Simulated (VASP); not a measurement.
Cu3Pd: single point with PBEsol

Crystal: Cu3Pd.

```xyz
4
Lattice="3.7220 0.0000 0.0000 0.0000 3.7220 0.0000 0.0000 0.0000 3.7964" Properties=species:S:1:pos:R:3 pbc="T T T"
Cu    0.0000    1.8610    1.8982
Cu    1.8610    0.0000    1.8982
Cu    1.8610    1.8610    0.0000
Pd    0.0000    0.0000    0.0000
```

This cell differs from its parent crystal: zz strain of +2 %.

| Quantity | Value |
| --- | --- |
| Program | VASP 6.6.1 |
| Task | single point |
| Functional | PBEsol |
| Potentials or basis | VASP PAW PBE potentials, release 64 (Cu, Pd) |
| Cutoff | 520 eV |
| k mesh | 9 × 9 × 9 |
| Occupations | fermi-dirac, width 0.05 eV |
| Spin | no spin polarisation |
| Dipole correction | no |
| Further INCAR settings | ALGO = Normal; EDIFF = 1e-06; NBANDS = 30 |

```yaml
Pressure: -10.4 GPa
```

Stress tensor (GPa, compression positive):
```
-10.10   0.00   0.00
  0.00 -10.10   0.00
  0.00   0.00 -11.10
```

Levels at points of the mesh, in eV from the Fermi level:
```csv
k point,band 17,band 18,band 19,band 20,band 21,band 22,band 23,band 24,band 25,band 26
"(0.00, 0.00, 0.00)",-0.83,-0.81,-0.46,-0.46,-0.37,1.83,2.21,2.21,7.59,8.06
```

Wall time 58 s on 1 thread of Intel(R) Xeon(R) Platinum 8559C (Emerald Rapids), on a shared host, peak memory 0.22 GiB.

Caveat: the cell differs from its parent crystal (zz strain of +2 %); the PAW data sets were made with another functional, which shifts forces and pressure a little.
